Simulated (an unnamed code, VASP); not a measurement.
**YN: VASP beside the unnamed code**

Wanted: the spread between two codes on one cell, functional and k mesh.

Method: plane waves, with VASP 6.6.1 beside it; relaxation of cell and atoms at PBE and relaxation of cell and atoms at r2SCAN, in the unnamed code.

## Step 1: Starting point

Symmetry: Fm-3m, No. 225, cubic system. The conventional cell has a = 4.894 Å, b = 4.894 Å, c = 4.894 Å, α = 90.00°, β = 90.00°, γ = 90.00°. Nearest to Y lie 6 N at 2.45 Å. Nearest to N lie 6 Y at 2.45 Å. Farther neighbours and most contacts between anions are not listed.

## Step 2: VASP: relaxation of cell and atoms, PBE

The relaxed volume is the usual yardstick between codes: its relative difference is about their pressure difference at one cell divided by the bulk modulus.

Lines of VASP's logs that name or quote its potential files are left out.

Input file INCAR:

```
SYSTEM = YN
PREC = Accurate
ENCUT = 560
EDIFF = 1E-06
NELM = 100
ISMEAR = -1
SIGMA = 0.05
LREAL = .FALSE.
ALGO = Normal
GGA = PE
NBANDS = 14
LASPH = .TRUE.
LORBIT = 11
LWAVE = .FALSE.
LCHARG = .FALSE.
KPAR = 2
IBRION = 2
NSW = 60
ISIF = 3
EDIFFG = -0.01
```

Input file POSCAR:

```
YN
1.0
    0.0000000000      2.4467500000      2.4467500000
    2.4467500000      0.0000000000      2.4467500000
    2.4467500000      2.4467500000      0.0000000000
Y N
1 1
Direct
    0.5000000000      0.5000000000      0.5000000000
    0.0000000000      0.0000000000      0.0000000000
```

Input file KPOINTS:

```
Automatic mesh
0
Gamma
8 8 8
0 0 0
```

The projector-augmented-wave data sets are Y_sv and N (PBE family, release 64).

Launch:

```console
> mpirun -np 2 vasp_std
```

Numbers of over 12 decimals in the logs are rounded to 6 here.

What it wrote:

```text
[banner, memory and clock lines left out]
running    2 mpi-ranks, on    1 nodes
 distrk:  each k-point on    1 cores,    2 groups
 distr:  one band on    1 cores,    1 groups

 POSCAR found type information on POSCAR Y N
 POSCAR found :  2 types and       2 ions
 LDA part: xc-table for (Slater+PW92), standard interpolation
 POSCAR, INCAR and KPOINTS ok, starting setup
 FFT: planning ... GRIDC
 FFT: planning ... GRID_SOFT
 FFT: planning ... GRID
 WAVECAR not read
 entering main loop
       N       E                     dE             d eps       ncg     rms          rms(c)
DAV:   1     0.535543889615E+02    0.53554E+02   -0.84800E+03   812   0.120E+03
DAV:   2    -0.179646325817E+02   -0.71519E+02   -0.65275E+02  1096   0.246E+02
DAV:   3    -0.218348549632E+02   -0.38702E+01   -0.38494E+01  1114   0.473E+01
DAV:   4    -0.219249101075E+02   -0.90055E-01   -0.90011E-01   978   0.583E+00
DAV:   5    -0.219269781269E+02   -0.20680E-02   -0.20680E-02  1012   0.700E-01    0.308E+01
DAV:   6    -0.184385624236E+02    0.34884E+01   -0.10124E+01   914   0.268E+01    0.331E+01
DAV:   7    -0.182520562597E+02    0.18651E+00   -0.93066E-01   960   0.718E+00    0.240E+01
DAV:   8    -0.182454423524E+02    0.66139E-02   -0.32616E-01  1058   0.497E+00    0.985E+00
DAV:   9    -0.182263391843E+02    0.19103E-01   -0.38268E-02   896   0.186E+00    0.121E+00
DAV:  10    -0.182268545157E+02   -0.51533E-03   -0.20449E-03  1042   0.382E-01    0.723E-01
DAV:  11    -0.182269701718E+02   -0.11566E-03   -0.24047E-04   908   0.160E-01    0.188E-01
DAV:  12    -0.182269670422E+02    0.31296E-05   -0.38274E-05  1024   0.477E-02    0.710E-03
DAV:  13    -0.182269670597E+02   -0.17532E-07   -0.80876E-07   656   0.946E-03
   1 F= -.18226967E+02 E0= -.18226734E+02  d E =-.182270E+02
 curvature:   0.00 expect dE= 0.000E+00 dE for cont linesearch  0.000E+00
 trial: gam= 0.00000 g(F)=  0.586E-59 g(S)=  0.278E-02 ort = 0.000E+00 (trialstep = 0.100E+01)
 search vector abs. value=  0.278E-02
 bond charge predicted
       N       E                     dE             d eps       ncg     rms          rms(c)
DAV:   1    -0.182452399211E+02   -0.18273E-01   -0.38035E-01  1250   0.462E+00    0.138E+00
DAV:   2    -0.182290361805E+02    0.16204E-01   -0.27773E-02  1060   0.130E+00    0.581E-01
DAV:   3    -0.182260672203E+02    0.29690E-02   -0.15369E-02  1288   0.772E-01    0.631E-01
DAV:   4    -0.182261936346E+02   -0.12641E-03   -0.10197E-03  1166   0.230E-01    0.426E-01
DAV:   5    -0.182267636178E+02   -0.56998E-03   -0.72611E-04  1296   0.150E-01    0.503E-02
DAV:   6    -0.182267637391E+02   -0.12132E-06   -0.39838E-05  1124   0.484E-02    0.349E-02
DAV:   7    -0.182267766328E+02   -0.12894E-04   -0.19728E-05  1322   0.305E-02    0.189E-03
DAV:   8    -0.182267767044E+02   -0.71658E-07   -0.36091E-07   548   0.441E-03
   2 F= -.18226777E+02 E0= -.18226574E+02  d E =0.190355E-03
 trial-energy change:    0.000190  1 .order    0.000165   -0.002782    0.003113
 step:   0.4656(harm=  0.4719)  dis= 0.00000  next Energy=   -18.227612 (dE=-0.645E-03)
 bond charge predicted
       N       E                     dE             d eps       ncg     rms          rms(c)
DAV:   1    -0.182328392603E+02   -0.60626E-02   -0.10867E-01  1262   0.247E+00    0.741E-01
DAV:   2    -0.182282649052E+02    0.45744E-02   -0.75957E-03  1040   0.684E-01    0.305E-01
DAV:   3    -0.182273966145E+02    0.86829E-03   -0.42271E-03  1302   0.413E-01    0.334E-01
DAV:   4    -0.182274288079E+02   -0.32193E-04   -0.32380E-04  1182   0.128E-01    0.224E-01
DAV:   5    -0.182276014938E+02   -0.17269E-03   -0.19709E-04  1296   0.785E-02    0.275E-02
DAV:   6    -0.182276003366E+02    0.11572E-05   -0.16503E-05  1118   0.312E-02    0.268E-02
DAV:   7    -0.182276069019E+02   -0.65653E-05   -0.54903E-06  1232   0.186E-02    0.116E-03
DAV:   8    -0.182276068274E+02    0.74450E-07   -0.17756E-07   498   0.334E-03
   3 F= -.18227607E+02 E0= -.18227388E+02  d E =-.639768E-03
 curvature:  -0.24 expect dE=-0.310E-07 dE for cont linesearch -0.310E-07
 trial: gam=-0.00683 g(F)=  0.589E-60 g(S)=  0.132E-06 ort = 0.191E-04 (trialstep = 0.893E+00)
 search vector abs. value=  0.106E-09
 reached required accuracy - stopping structural energy minimisation
```

OUTCAR, selected parts (step 2):

```text
ion  position               nearest neighbor table
   1  0.500  0.500  0.500-   2 2.45   2 2.45   2 2.45   2 2.45   2 2.45   2 2.45
   2  0.000  0.000  0.000-   1 2.45   1 2.45   1 2.45   1 2.45   1 2.45   1 2.45

  LATTYP: Found a face centered cubic cell.
 ALAT       =     4.8935000000

 Subroutine GETGRP returns: Found 48 space group operations
 (whereof 48 operations were pure point group operations)

The static configuration has the point symmetry O_h .

 Found     29 irreducible k-points:

   k-points           NKPTS =     29   k-points in BZ     NKDIM =     29   number of bands    NBANDS=     14

   dimension x,y,z NGX =    28 NGY =   28 NGZ =   28
   dimension x,y,z NGXF=    56 NGYF=   56 NGZF=   56

   ENCUT  =  560.0 eV  41.16 Ry    6.42 a.u.   6.68  6.68  6.68*2*pi/ulx,y,z

   NELECT =      16.0000    total number of electrons

 k-points in reciprocal lattice and weights: Automatic mesh
   0.00000000  0.00000000  0.00000000       0.002
   0.12500000  0.00000000  0.00000000       0.016
   0.25000000  0.00000000  0.00000000       0.016
   0.37500000  0.00000000  0.00000000       0.016
   0.50000000  0.00000000  0.00000000       0.008
   0.12500000  0.12500000  0.00000000       0.012
   0.25000000  0.12500000  0.00000000       0.047
   0.37500000  0.12500000  0.00000000       0.047
   0.50000000  0.12500000  0.00000000       0.047
[...]
-0.37500000  0.50000000  0.12500000       0.023
  -0.25000000  0.50000000  0.25000000       0.012

 average (electrostatic) potential at core
       1 -34.7162       2 -62.7144

 E-fermi :   4.2007

 k-point     1 :       0.0000    0.0000    0.0000
  band No.  band energies     occupation
    ...
      4     -16.4262      2.00000
      5      -8.7917      2.00000
      6       4.0985      1.77056
      7       4.0985      1.77056
      8       4.0985      1.77056
      9       7.2233      0.00000
     10       7.2233      0.00000
     11       7.2233      0.00000
     12       8.1651      0.00000
     13       9.1790      0.00000
    ...

 k-point     2 :       0.1250    0.0000    0.0000
  band No.  band energies     occupation
    ...
      4     -16.4384      2.00000
      5      -8.5329      2.00000
      6       3.1939      2.00000
      7       3.6059      1.99999
      8       3.6059      1.99999
      9       7.3312      0.00000
     10       7.5938      0.00000
     11       7.5938      0.00000
     12       9.0244      0.00000
     13       9.9308      0.00000
    ...

 k-point     3 :       0.2500    0.0000    0.0000
  band No.  band energies     occupation
    ...
      4     -16.4674      2.00000
      5      -7.9259      2.00000
      6       1.6799      2.00000
      7       2.7460      2.00000
      8       2.7460      2.00000
      9       7.7403      0.00000
     10       8.5455      0.00000
     11       8.5455      0.00000
     12      10.5578      0.00000
     13      11.5735      0.00000
    ...

  Total        0.0013484      0.0013484      0.0013484      0.0000000     -0.0000000     -0.0000000
  in kB        0.0732607      0.0732607      0.0732607      0.0000000     -0.0000000     -0.0000000
  external PRESSURE =       0.0732607 kB  Pullay stress =       0.0000000 kB

  energy-cutoff  :      560.00
  volume of cell :       29.49
      direct lattice vectors                 reciprocal lattice vectors
     0.000000000  2.452138213  2.452138213    -0.203903678  0.203903678  0.203903678
     2.452138213  0.000000000  2.452138213     0.203903678 -0.203903678  0.203903678
     2.452138213  2.452138213 -0.000000000     0.203903678  0.203903678 -0.203903678

 POSITION                                       TOTAL-FORCE (eV/Angst)
 -----------------------------------------------------------------------------------
      2.45214      2.45214      2.45214         0.000000     -0.000000      0.000000
      0.00000      0.00000      0.00000        -0.000000      0.000000     -0.000000
 -----------------------------------------------------------------------------------
    total drift:                                0.000000      0.000000      0.000000

  FREE ENERGIE OF THE ION-ELECTRON SYSTEM (eV)
  ---------------------------------------------------
  free  energy   TOTEN  =       -18.2276068274 eV

  energy  without entropy=      -18.2271692034  energy(sigma->0) =      -18.22738802

 reached required accuracy - stopping structural energy minimisation

 total charge
# of ion       s       p       d       f       tot
--------------------------------------------------
    1        2.192   6.527   1.048   0.091   9.858
    2        1.242   2.407   0.000   0.000   3.649
--------------------------------------------------
tot          3.434   8.933   1.048   0.091  13.507

[... 3 further parts left out ...]
```

CONTCAR:

```
YN
   1.00000000000000
     0.0000000000000000    2.4521382129838627    2.4521382129838627
     2.4521382129838627    0.0000000000000000    2.4521382129838627
     2.4521382129838627    2.4521382129838627   -0.0000000000000000
  Y               N
     1     1
Direct
     0.5000000000000000    0.5000000000000000    0.5000000000000000
     0.0000000000000000    0.0000000000000000    0.0000000000000000
```

## Step 3: unnamed code: relaxation of cell and atoms, PBE

The unnamed code runs on its default PAW (the set named soft_2) files.

The same cell, functional, mesh and smearing now go to the unnamed code, which takes its cutoff from its data sets.

Input file input.yaml:

```yaml
crystal:
  lattice:
    - [0.0, 2.44675, 2.44675]
    - [2.44675, 0.0, 2.44675]
    - [2.44675, 2.44675, 0.0]
  atoms:
    - { symbol: "Y", position: [0.5, 0.5, 0.5] }
    - { symbol: "N", position: [0.0, 0.0, 0.0] }
hamiltonian:
  xc: pbe
  pseudopotentials: { kind: paw }
kpoints:
  mp_grid: { grid: [8, 8, 8] }
scf:
  occupations: { method: fermi_dirac, width: 0.05 }
relax:
  f_tol: 0.01
  max_steps: 60
  cell: { stress_tol: 0.05 }
output:
  forces: true
  stress: true
  write_density: true
  write_potential: true
  elf: true
  volumetric_format: npy
```

Launch:

```console
> dft run input.yaml --threads 4 --pin off --max-ram 9216MiB --backend cpu --events-out ev --progress --plain --runs-dir out
```

What it wrote:

```text
Engine: dft, aarch64-unknown-linux-gnu
Pseudopotentials: kind: paw
Pseudopotential: Y, paw, valence charge 11, recommended cutoff 420 eV (normal), Y.paw
Pseudopotential: N, paw, valence charge 5, recommended cutoff 420 eV (normal), N.paw
Functional definition: PBE
  parameter kappa = 0.804
  parameter beta = 0.066725
  exchange = pbe_x(kappa = kappa, mu = beta*pi^2/3)
  correlation = pbe_c(beta = beta)
Crystal: 2 atoms, lattice volume = 29.295 Å³
Basis set: ecut = 420 eV, 537 PW (Γ), exchange–correlation on 48×48×48 points (8 copies of the dense FFT grid, shifted against one another)
Bands: 12, of which v1, the nominal top of the filled ones, is band 8 counted from 1 (7 counted from 0)
Symmetry: 48 space group operations
Space group: Fm-3m (ITA 225), of the structure as read, at distance tolerance 3.1e-5 Å
k-points: 29 of 512
Non-local potential: Y, projectors of the file, l = 0: 3, l = 1: 2, l = 2: 2, l = 3: 1
Non-local potential: N, projectors of the file, l = 0: 2, l = 1: 2, l = 2: 1
PAW form: soft (Blöchl's): semilocal exchange-correlation on the pseudo side does not see the compensation charge
PAW one-centre angular grid: Y, 590 points (default); XC on 64 Gauss nodes
PAW one-centre angular grid: N, 110 points (default); XC on 64 Gauss nodes
Initial density: superposition of atomic densities (neutral atoms: chi_scale 0, normalization atom), corrected by the library's trained network
Initial wavefunctions: pseudopotential atomic-orbital guess
Functional: x = pbe(κ = 0.804, μ = 0.219515), c = pbe(β = 0.066725)
SCF iter   1: F=—  HF=-4236.078554 eV  |F-HF|=—  |Δ(HF+E_count)|=         —  Δρ=4.60e-4  dr2=3.93e-5  ethr=1.77e-3  ⟨swp⟩=5.4  Hψ=1826  notcnv=0
preconditioner: auto → none  [insulator: Δε(μ)=0.197 eV  Ē_g=16.985 eV  σ=0.050 eV  W_gap=0.76  n_scr=8 (ndim 8)  ℏωp=25.7 eV  f_vac=0.000  D(μ)=0.05/eV (n_scr^D=0)  ε∞_Penn≈3.3]
SCF iter   2: F=—  HF=-4236.078248 eV  |F-HF|=—  |Δ(HF+E_count)|=   3.06e-4  Δρ=2.03e-4  dr2=3.66e-6  ethr=2.46e-7  ⟨swp⟩=2.9  Hψ=888  notcnv=0
SCF iter   3: F=—  HF=-4236.078261 eV  |F-HF|=—  |Δ(HF+E_count)|=   1.33e-5  Δρ=1.09e-4  dr2=8.62e-7  ethr=2.29e-8  ⟨swp⟩=2.3  Hψ=561  notcnv=0
iter 4 did not close the SCF: its close was put off for the readings that it lacked (scf_convergence_deferred on its scf_iter line)
SCF iter   4: F=-4236.078267 eV  HF=-4236.078267 eV  |F-HF|=1.59e-10  |Δ(HF+E_count)|=   6.26e-6  Δρ=8.01e-6  dr2=1.06e-8  ethr=5.39e-9  ⟨swp⟩=2.0  Hψ=552  notcnv=0
iter 5 did not close the SCF: its close was put off for the readings that it lacked (scf_convergence_deferred on its scf_iter line)
SCF iter   5: F=-4236.078267 eV  HF=-4236.078267 eV  |F-HF|=6.95e-10  |Δ(HF+E_count)|=   6.10e-9  Δρ=3.03e-6  dr2=1.53e-9  ethr=6.61e-11  ⟨swp⟩=2.4  Hψ=499  notcnv=0
SCF iter   6: F=-4236.078267 eV  HF=-4236.078267 eV  |F-HF|=2.73e-12  |Δ(HF+E_count)|=  3.64e-10  Δρ=1.60e-7  dr2=6.40e-12  ethr=9.59e-12  ⟨swp⟩=4.0  Hψ=1627  notcnv=0
SCF 1 converged in 6 iterations: F = -4236.078267 eV  dr2 = 6.40e-12
  greatest PAW one-centre occupation: 0.993 electrons in one spin orbital (limit 2), on the Y atom at site 0 (counted from 0), in its partial waves of l = 0
relax step   1: F+E_penalty+E_count = -4236.07826727 eV  Δ(F+E_penalty+E_count) = +0.000e0 eV  max|allowed force component| = 6.442e-29 eV/Å  Δτ_max = 0.0000 Å  P = +1.264 GPa  Ω = 29.295 Å³  (6 SCF iters, accepted)
[...]
relax step   2: F+E_penalty+E_count = -4236.07725180 eV  Δ(F+E_penalty+E_count) = +1.015e-3 eV  max|allowed force component| = 3.195e-29 eV/Å  Δτ_max = 0.0000 Å  P = -1.352 GPa  Ω = 29.771 Å³  energy of the carried Pulay correction = -8.316e-4 eV  (6 SCF iters, dr2 threshold 2.00e-7 eV, rejected (line search))
[...]
relax step   3: F+E_penalty+E_count = -4236.07874956 eV  Δ(F+E_penalty+E_count) = -4.823e-4 eV  max|allowed force component| = 4.996e-30 eV/Å  Δτ_max = 0.0000 Å  P = -0.016 GPa  Ω = 29.523 Å³  energy of the carried Pulay correction = -4.001e-4 eV  (6 SCF iters, accepted)
[...]
relax step   4: F+E_penalty+E_count = -4236.07922503 eV  Δ(F+E_penalty+E_count) = -4.755e-4 eV  max|allowed force component| = 7.659e-30 eV/Å  Δτ_max = 0.0000 Å  P = +0.009 GPa  Ω = 29.523 Å³  stress off target by 8.62e-3 GPa  SCF on the basis re-selected at this cell (its energy is not comparable with the rows above)  (8 SCF iters)
basis re-selected at this cell: Δ(F+E_penalty+E_count) = -4.755e-4 eV, ΔP = +0.025 GPa vs the last step (what re-selecting the basis moved, of the pressure what is left beyond the Pulay correction that the steps carried, after the strain that the cell walked since its last selection, with what the two solves' SCF thresholds leave and, on support functions, any second-order correction that the steps lacked; it is no m [...]
SCF converged after 8 iterations
Free energy (F): -4236.079225 eV
Harris-Foulkes:  -4236.079225 eV  (|F-HF|=9.09e-13)
Internal energy: -4236.078801 eV  (E = F + TS)
E sigma→0 (E₀):  -4236.079013 eV
Entropy (-TS):   -0.000424 eV (-0.212 meV/atom)
Fermi energy:    11.930377 eV
--- Per-component energies (eV) ---
  E_band       = -52.544105
  E_kinetic    = 436.833633
  E_local      = -609.370230  (includes V_loc(G=0)·N_el)
  E_nonlocal   = 94.702726
  E_hartree    = 187.625143
  E_xc         = -235.540571
  E_vxc        = -278.260624  (∫ρ·V_xc dr)
  E_paw        = -2952.085873  (= ΣΔE_a)
  E_vpaw       = -71.699991  (= ΣTr[D̂ρ^β])
  E_aug_tail   = 0.000096  (compensation charges beyond the density's cutoff)
  E_ewald      = -1158.243725
  E_smearing   = -0.000424  (= −TS)
  E_closure    = 0.000000  (closes the sum)
  Σ components = -4236.079225   (vs F -4236.079225, Δ=0.00e0)
--- Forces (eV/Å), atoms counted from 1 ---
  atom   1  Y      0.00000000     0.00000000    -0.00000000
  atom   2  N     -0.00000000     0.00000000    -0.00000000
  max |Σ_I F_I| component: 1.41e-29 eV/Å
--- Stress (GPa, compression-positive) ---
        0.008622      -0.000000      -0.000000
       -0.000000       0.008622      -0.000000
       -0.000000      -0.000000       0.008622
  P = ⅓ Tr σ = 0.0086 GPa (0.086 kbar)
--- Band table (eV; the first three rows and the last of 29) ---
  k-point 0: bands = [... 4 lower, -1.0374, 11.8256, 11.8256, 11.8256, 14.9527, 14.9527, 14.9527, 15.8989]
  k-point 1: bands = [... 4 lower, -0.7826, 10.9248, 11.3334, 11.3334, 15.0611, 15.3230, 15.3230, 16.7547]
  k-point 2: bands = [... 4 lower, -0.1849, 9.4166, 10.4739, 10.4739, 15.4698, 16.2737, 16.2737, 18.2814]
  k-point 28: bands = [... 4 lower, -0.1464, 9.6996, 10.2785, 10.2785, 15.8038, 15.8038, 19.0337, 19.6677]
--- Relaxed structure (3 steps of the walk, 2 accepted, 1 SCFs on fresh bases) ---
  F+E_penalty+E_count = -4236.07922503 eV   max|allowed force component| = 7.659e-30 eV/Å   (the final SCF, on the basis selected at the relaxed cell)
  cell:  # Å, volume = 29.5234 Å³
    - [0, 2.453083, 2.453083]
    - [2.453083, 0, 2.453083]
    - [2.453083, 2.453083, 0]
  atoms:
    - { symbol: Y, position: [0.5, 0.5, 0.5] }
    - { symbol: N, position: [0, 0, 0] }
```

Run time: 1.2 s. Hardware: 4 threads of Arm Neoverse V1, shared host; peak memory 0.3 GiB; 3.6 s of CPU time.

## Step 4: Side by side

Known differences besides the PAW data sets themselves: both relaxations stop at a tolerance, which leaves soft axes loose, and VASP keeps its plane-wave basis; the cutoff is 420 eV in the unnamed code and 560 eV in VASP; the unnamed code adds a Pulay correction to the stress that steers its cell, VASP none. Total energies have different zeros and are not compared.

Compared:

| quantity | unnamed code | VASP | difference |
| --- | --- | --- | --- |
| volume (Å³) | 29.52 | 29.49 | +0.12 % |
| edge a after relaxation, in the typed setting (Å) | 3.469 | 3.468 | +0.04 % |

The walks stopped with 0.01 GPa left in the unnamed code and 0.01 GPa in VASP; each walk ends within a tolerance, so the volume difference is uncertain by about these residues over the bulk modulus, most in soft cells.

[end of part 1 of 2]

[Lines on the potential files, build, host, timing and source positions are cut from VASP's logs without a mark.]

[Logs are printed without paths, hosts, clocks, repeated set-up lines and the standing remarks that a program may print on its own settings, such as how far it seeks lower states.]

[Hosts, paths, dates, database ids (printed as entryN), source tags and the programs' standing remarks are cut or masked in the printed files.]
